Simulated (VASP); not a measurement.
# Sr2CoSeO2 (P4/mmm) in VASP: single point with PBEsol+D3(BJ)

Aim: the single point of Sr2CoSeO2 with PBEsol+D3(BJ).

Everything below comes from runs of VASP 6.6.1. Logs are shortened: lines on timing, memory, paths and dates and some standing lists are left out, and cuts for length are marked.

## Step 1: The cell of the first run

It takes space group P4/mmm (No. 123, tetragonal). The conventional cell has a = 4.041 Å, b = 4.041 Å, c = 6.942 Å, α = 90.00°, β = 90.00°, γ = 90.00°. Sr (site symmetry 4mm) has 4 O at 2.62 Å and 4 Co at 3.31 Å and 2 Sr at 3.33 to 3.62 Å and 4 Se at 3.38 Å within 3.7 Å. Co (site symmetry 4/mmm) has 4 O at 2.02 Å within 2.7 Å. Se (site symmetry 4/mmm) has 8 Sr at 3.38 Å and 2 Co at 3.47 Å and 8 O at 4.02 Å and 4 Se at 4.04 Å within 4.4 Å. O (site symmetry mmm) has 2 Co at 2.02 Å and 4 Sr at 2.62 Å within 2.7 Å.

## Step 2: Single point, PBEsol+D3(BJ), collinear spin, ferromagnetic start

Input file INCAR:

```
SYSTEM = Sr2CoSeO2
PREC     = Accurate       ! precision mode
ENCUT    = 520            ! plane-wave cutoff, eV
EDIFF    = 1E-6           ! SCF threshold, eV
ISMEAR   = -1             ! smearing method
SIGMA    = 0.3            ! smearing width, eV
LREAL    = .FALSE.        ! projectors in reciprocal space
LASPH    = .TRUE.         ! aspherical terms in the spheres
NELM     = 150            ! most SCF steps
ALGO     = Normal         ! electronic algorithm
ISIF     = 2              ! what is computed and relaxed
LWAVE    = .FALSE.        ! write WAVECAR
LCHARG   = .FALSE.        ! write CHGCAR
ISPIN    = 2              ! spin polarisation
MAGMOM   = 0 0 1.8 0 0 0  ! initial moments
LORBIT   = 11             ! projections on sites
LMAXMIX  = 4              ! l up to which the mixer works
GGA      = PS             ! functional
IVDW     = 12             ! dispersion correction
NBANDS   = 36             ! bands
```

Input file KPOINTS:

```
Automatic mesh
0
Gamma
  6 6 4
  0.5 0.5 0.5
```

Input file POSCAR:

```
Sr2CoSeO2
1.0
    4.0413100000      0.0000000000      0.0000000000
    0.0000000000      4.0413100000      0.0000000000
    0.0000000000      0.0000000000      6.9424350000
Sr Co Se O
2 1 1 2
Direct
    0.5000000000      0.5000000000      0.7395980000
    0.5000000000      0.5000000000      0.2604020000
    0.0000000000      0.0000000000      0.5000000000
    0.0000000000      0.0000000000      0.0000000000
    0.0000000000      0.5000000000      0.5000000000
    0.5000000000      0.0000000000      0.5000000000
```

Potentials or basis: VASP PAW PBE potentials, release 64 (Sr_sv, Co, Se, O).

Launch:

```
$ cat potpaw_PBE.64/Sr_sv/POTCAR potpaw_PBE.64/Co/POTCAR potpaw_PBE.64/Se/POTCAR potpaw_PBE.64/O/POTCAR > POTCAR
$ mpirun -np 1 vasp_std > vasp.out
```

OUTCAR:

```text
SYSTEM = Sr2CoSeO2
   PREC = Accurate
   ENCUT = 520
   EDIFF = 1E-6
   ISMEAR = -1
   LREAL = .FALSE.
   LASPH = .TRUE.
   NELM = 150
   ISIF = 2
   ISPIN = 2
   LORBIT = 11
   GGA = PS
   IVDW = 12
 IVDW          = 12

 ion  position               nearest neighbor table
   1  0.500  0.500  0.740-   5 2.62   6 2.62   6 2.62   5 2.62   3 3.31   3 3.31   3 3.31   3 3.31
                             2 3.33   4 3.38   4 3.38   4 3.38   4 3.38   2 3.62
   2  0.500  0.500  0.260-   5 2.62   6 2.62   6 2.62   5 2.62   3 3.31   3 3.31   3 3.31   3 3.31
                             1 3.33   4 3.38   4 3.38   4 3.38   4 3.38   1 3.62
   3  0.000  0.000  0.500-   5 2.02   6 2.02   5 2.02   6 2.02   1 3.31   2 3.31   1 3.31   1 3.31
                             2 3.31   2 3.31   1 3.31   2 3.31
   4  0.000  0.000  0.000-   1 3.38   2 3.38   1 3.38   2 3.38   1 3.38   2 3.38   1 3.38   2 3.38

   5  0.000  0.500  0.500-   3 2.02   3 2.02   1 2.62   2 2.62   1 2.62   2 2.62
   6  0.500  0.000  0.500-   3 2.02   3 2.02   1 2.62   1 2.62   2 2.62   2 2.62

  LATTYP: Found a simple tetragonal cell.
 ALAT       =     4.0413100000
 C/A-ratio  =     1.7178674737

  Lattice vectors:

 A1 = (   4.0413100000,   0.0000000000,   0.0000000000)
 A2 = (   0.0000000000,   4.0413100000,   0.0000000000)
 A3 = (   0.0000000000,   0.0000000000,   6.9424350000)

Analysis of symmetry for initial positions (statically):
=====================================================================
 Subroutine PRICEL returns:
 Original cell was already a primitive cell.

 Routine SETGRP: Setting up the symmetry group for a
 simple tetragonal supercell.

 Subroutine GETGRP returns: Found 16 space group operations
 (whereof 16 operations were pure point group operations)
 out of a pool of 16 trial point group operations.

The static configuration has the point symmetry D_4h.

Analysis of symmetry for dynamics (positions and initial velocities):
=====================================================================
 Subroutine PRICEL returns:
 Original cell was already a primitive cell.

 Routine SETGRP: Setting up the symmetry group for a
 simple tetragonal supercell.

 Subroutine GETGRP returns: Found 16 space group operations
 (whereof 16 operations were pure point group operations)
 out of a pool of 16 trial point group operations.

The dynamic configuration has the point symmetry D_4h.

Analysis of structural, dynamic, and magnetic symmetry:
=====================================================================
 Subroutine PRICEL returns:
 Original cell was already a primitive cell.

 Routine SETGRP: Setting up the symmetry group for a
 simple tetragonal supercell.

 Subroutine GETGRP returns: Found 16 space group operations
 (whereof 16 operations were pure point group operations)
 out of a pool of 16 trial point group operations.

The overall configuration has the point symmetry D_4h.

 Subroutine INISYM returns: Found 16 space group operations
 (whereof 16 operations are pure point group operations),
 and found     1 'primitive' translations

----------------------------------------------------------------------------------------

                                     Primitive cell

  volume of cell :     113.3851

  direct lattice vectors                    reciprocal lattice vectors
     4.041310000  0.000000000  0.000000000     0.247444517  0.000000000  0.000000000
     0.000000000  4.041310000  0.000000000     0.000000000  0.247444517  0.000000000
     0.000000000  0.000000000  6.942435000     0.000000000  0.000000000  0.144041680

  length of vectors
     4.041310000  4.041310000  6.942435000     0.247444517  0.247444517  0.144041680

  position of ions in fractional coordinates (direct lattice)
     0.500000000  0.500000000  0.739598000
     0.500000000  0.500000000  0.260402000
     0.000000000  0.000000000  0.500000000
     0.000000000  0.000000000  0.000000000
     0.000000000  0.500000000  0.500000000
     0.500000000  0.000000000  0.500000000

  ion indices of the primitive-cell ions
   primitive index   ion index
                 1           1
                 2           2
                 3           3
                 4           4
                 5           5
[... 40 lines left out ...]
  0.416667  0.250000  0.375000     16.000000
  0.416667  0.416667  0.375000      8.000000
   k-points           NKPTS =     12   k-points in BZ     NKDIM =     12   number of bands    NBANDS=     36
   number of dos      NEDOS =    301   number of ions     NIONS =      6
   total plane-waves  NPLWV =  48600
   dimension x,y,z NGX =    30 NGY =   30 NGZ =   54
   dimension x,y,z NGXF=    60 NGYF=   60 NGZF=  108
   ions per type =               2   1   1   2
   NGX,Y,Z   is equivalent  to a cutoff of  12.34, 12.34, 12.93 a.u.
   NGXF,Y,Z  is equivalent  to a cutoff of  24.68, 24.68, 25.86 a.u.
 SYSTEM =  Sr2CoSeO2
   PREC   = accura    normal or accurate (medium, high low for compatibility)
   ISTART =      0    job   : 0-new  1-cont  2-samecut
   ICHARG =      2    charge: 1-file 2-atom 10-const
   ISPIN  =      2    spin polarized calculation?
   LNONCOLLINEAR =      F non collinear calculations
   LSORBIT =      F    spin-orbit coupling
   LASPH  =      T    aspherical Exc in radial PAW
   ENCUT  =  520.0 eV  38.22 Ry    6.18 a.u.   7.51  7.51 12.91*2*pi/ulx,y,z
   NELM   =    150;   NELMIN=  2; NELMDL= -5     # of ELM steps
   EDIFF  = 0.1E-05   stopping-criterion for ELM
   LREAL  =      F    real-space projection
   EDIFFG = 0.1E-04   stopping-criterion for IOM
   NSW    =      0    number of steps for IOM
   IBRION =     -1    ionic relax: 0-MD 1-quasi-New 2-CG
   NFREE  =      0    steps in history (QN), initial steepest desc. (CG)
   ISIF   =      2    stress and relaxation
   ISYM   =      2    0-nonsym 1-usesym 2-fastsym
   POTIM  = 0.5000    time-step for ionic-motion
   TEBEG  =    0.0;   TEEND  =   0.0 temperature during run
   PSTRESS=    0.0 pullay stress
   NELECT =      47.0000    total number of electrons
   NUPDOWN=      -1.0000    fix difference up-down
   EMIN   =  10.00;   EMAX   =-10.00  energy-range for DOS
   EFERMI =   0.00;   METHOD = LEGACY
   ISMEAR =    -1;   SIGMA  =   0.30  broadening in eV -4-tet -1-fermi 0-gaus
   EFERMI_NEDOS =   21; number of points for ismear=-14 and -15
   IALGO  =     38    algorithm
   IMIX   =      4    mixing-type and parameters
     AMIX     =   0.40;   BMIX     =  1.00
     AMIX_MAG =   1.60;   BMIX_MAG =  1.00
  volume/ion in A,a.u.               =      18.90       127.53
  Fermi-wavevector in a.u.,A,eV,Ry     =   1.220643  2.306681 20.272270  1.489970
  Thomas-Fermi vector in A             =   2.355853
   LORBIT       =     11    0 simple, 1 ext, 2 COOP (PROOUT), +10 PAW based schemes
   GGA     = PS    functional components
   LHFCALC =     F    Hartree Fock is set to
   AEXX    =    0.0000 exact exchange contribution
   IVDW    =    12    specifies the selected vdW correction
   LEPSILON=     F    determine dielectric tensor
   LRPA    =     F    only Hartree local field effects (RPA)
 spin polarized calculation
  energy-cutoff  :      520.00
  volume of cell :      113.39
 maximum number of plane-waves:      3083
 NGX is ok and might be reduce to    30
   NGX = 15   NGY = 15   NGZ = 25

 number of electron      46.9999996 magnetization       2.1591273

 Free energy of the ion-electron system (eV)
  ---------------------------------------------------
  ext. energy  EPLUGINS =         0.00000000
  ---------------------------------------------------
  free energy    TOTEN  =       -37.13411833 eV

  energy without entropy =      -36.23315308  energy(sigma->0) =      -36.68363570

 E-fermi :   3.7240     XC(G=0): -10.1024

 val. band max:        3.6493206008   @ k =   0.2500   0.2500   0.1250
 cond. band min:       3.7295006623   @ k =   0.4167   0.0833   0.3750
 fundamental gap:      0.0801800615
 Fermi energy:         3.7240088787

 spin component 1

 k-point     1 :       0.0833    0.0833    0.1250
  band No.  band energies     occupation
      1     -31.0072      1.00000
      2     -30.9327      1.00000
      3     -15.3937      1.00000
      4     -14.0655      1.00000
      5     -13.1043      1.00000
      6     -12.9368      1.00000
[... 445 lines left out ...]
     34      10.6196      0.00000
     35      10.6811      0.00000
 Fermi energy:         3.7240088787

 spin component 2

 k-point     1 :       0.0833    0.0833    0.1250
  band No.  band energies     occupation
      1     -31.0094      1.00000
      2     -30.9351      1.00000
      3     -15.2735      1.00000
      4     -13.8967      1.00000
      5     -13.1018      1.00000
      6     -12.9263      1.00000
[... 445 lines left out ...]
     34      10.6214      0.00000
     35      10.7029      0.00000
 [bands above 35 left out]

------------------------ aborting loop because EDIFF is reached ----------------------------------------

 Edisp (eV)   -1.52839

 E8    (eV) :    -1.0602

  FORCE on cell =-STRESS in cart. coord.  units (eV):
  Direction    XX          YY          ZZ          XY          YZ          ZX
  --------------------------------------------------------------------------------------
  -------------------------------------------------------------------------------------
  Total      -8.17050    -8.17050    -3.44570     0.00000    -0.00000     0.00000
  in kB    -115.45243  -115.45243   -48.68912     0.00000    -0.00000     0.00000
  external pressure =      -93.20 kB  Pullay stress =        0.00 kB

 VOLUME and BASIS-vectors are now :
 -----------------------------------------------------------------------------
  energy-cutoff  :      520.00
  volume of cell :      113.39
      direct lattice vectors                 reciprocal lattice vectors
     4.041310000  0.000000000  0.000000000     0.247444517  0.000000000  0.000000000
     0.000000000  4.041310000  0.000000000     0.000000000  0.247444517  0.000000000
     0.000000000  0.000000000  6.942435000     0.000000000  0.000000000  0.144041680

 POSITION                                       TOTAL-FORCE (eV/Angst)
 -----------------------------------------------------------------------------------
      2.02066      2.02066      5.13461        -0.000000      0.000000     -0.173734
      2.02066      2.02066      1.80782        -0.000000     -0.000000      0.173734
      0.00000      0.00000      3.47122         0.000000      0.000000      0.000000
      0.00000      0.00000      0.00000         0.000000      0.000000      0.000000
      0.00000      2.02066      3.47122         0.000000      0.000000      0.000000
      2.02066      0.00000      3.47122         0.000000      0.000000      0.000000
 -----------------------------------------------------------------------------------
    total drift:                                0.000000      0.000000      0.000000

  FREE ENERGIE OF THE ION-ELECTRON SYSTEM (eV)
  ---------------------------------------------------
  free  energy   TOTEN  =       -38.6625064995 eV

  energy  without entropy=      -37.7615412423  energy(sigma->0) =      -38.21202387

 total charge

# of ion       s       p       d       tot
------------------------------------------
    1        2.006   5.749   0.217   7.971
    2        2.006   5.749   0.217   7.971
    3        0.346   0.374   7.189   7.909
    4        1.443   2.372   0.005   3.821
    5        1.550   3.393   0.000   4.942
    6        1.550   3.393   0.000   4.942
--------------------------------------------------
tot          8.900  21.029   7.628  37.557

 magnetization (x)

# of ion       s       p       d       tot
------------------------------------------
    1       -0.000  -0.000  -0.003  -0.004
    2       -0.000  -0.000  -0.003  -0.004
    3        0.020   0.010   1.879   1.910
    4        0.000   0.036  -0.000   0.035
    5        0.008   0.078   0.000   0.086
    6        0.008   0.078   0.000   0.086
--------------------------------------------------
tot          0.036   0.202   1.872   2.109
```

Run time: 3.5 min. Hardware: 1 thread of Intel Xeon 8259CL, shared host; peak memory 0.31 GiB.

Results:

* Free energy: -38.6625 eV
* Pressure: -9.3 GPa
* Largest force: 0.174 eV/Å
* Net moment: 2.16 μB per cell
* Site moments: Sr -0.00; Co +1.91; Se +0.04; O +0.09 μB
* Valence electrons inside the program's atomic spheres: Sr 7.97; Co 7.91; Se 3.82; O 4.94
* Dispersion energy per atom: -0.255 eV

Forces on the atoms (eV/Å):
```
Sr   0.000  0.000 -0.174
Sr   0.000  0.000  0.174
Co   0.000  0.000  0.000
Se   0.000  0.000  0.000
O    0.000  0.000  0.000
O    0.000  0.000  0.000
```

Levels at points of the mesh, in eV from the Fermi level:
Spin up:
```tsv
k point	band 23	band 24	band 25	band 26	band 27	band 28
(0.08, 0.08, 0.12)	-1.63	-1.34	-1.23	1.70	2.41	2.96
```
Spin down:
```csv
k point,band 20,band 21,band 22,band 23,band 24,band 25
"(0.08, 0.08, 0.12)",-1.23,-0.81,-0.64,-0.55,-0.52,0.39
```

Caveat: three body term missing; the stress differs along the axes, from -12 to -5 GPa; so wide a smearing shifts energies and pressures; the PAW data sets were made with another functional, which shifts forces and pressure a little; a cell with one magnetic atom can't hold antiferromagnetic order, which such compounds often take; semilocal functionals often make such compounds metallic where correlation or magnetic order opens a gap, which also shifts bond lengths. With open d or f shells a metallic result of PBEsol can be an artefact of self-interaction; +U or a hybrid may open a gap.
